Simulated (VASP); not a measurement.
A run of VASP 6.6.1:

The input INCAR:

```
SYSTEM = ErGa2
PREC = Accurate
ENCUT = 520
EDIFF = 1E-7
ISMEAR = -1
SIGMA = 0.05
LREAL = .False.
LASPH = .True.
NELM = 150
ALGO = Normal
ISIF = 2
LWAVE = .False.
LCHARG = .False.
ISPIN = 2
MAGMOM = 3 0 0
LORBIT = 11
LMAXMIX = 6
GGA = PE
NBANDS = 35
```

File KPOINTS:

```
regular mesh
0
Gamma
  7 7 7
  0 0 0
```

File POSCAR:

```
ErGa2
1.0
    4.2300000000      0.0000000000      0.0000000000
   -2.1150000000      3.6632874580      0.0000000000
    0.0000000000      0.0000000000      4.0000000000
Er Ga
1 2
Direct
    0.0000000000      0.0000000000      0.0000000000
    0.6666666667      0.3333333333      0.5000000000
    0.3333333333      0.6666666667      0.5000000000
```

Potentials or basis: VASP PAW PBE potentials, release 64 (Er, Ga_d).

Run with:

```bash
$ cat potpaw_PBE.64/Er/POTCAR potpaw_PBE.64/Ga_d/POTCAR > POTCAR
$ mpirun -np 1 vasp_std > vasp.out
```

Hardware: 1 thread of Intel(R) Xeon(R) Platinum 8488C (Sapphire Rapids) (shared host).

Question: Estimate the wall time of this run.

Answer: Run time: 7 min on 1 thread of Intel(R) Xeon(R) Platinum 8488C (Sapphire Rapids), on a shared host, peak memory 0.29 GiB. Counts: scf iterations 45, k points 32.
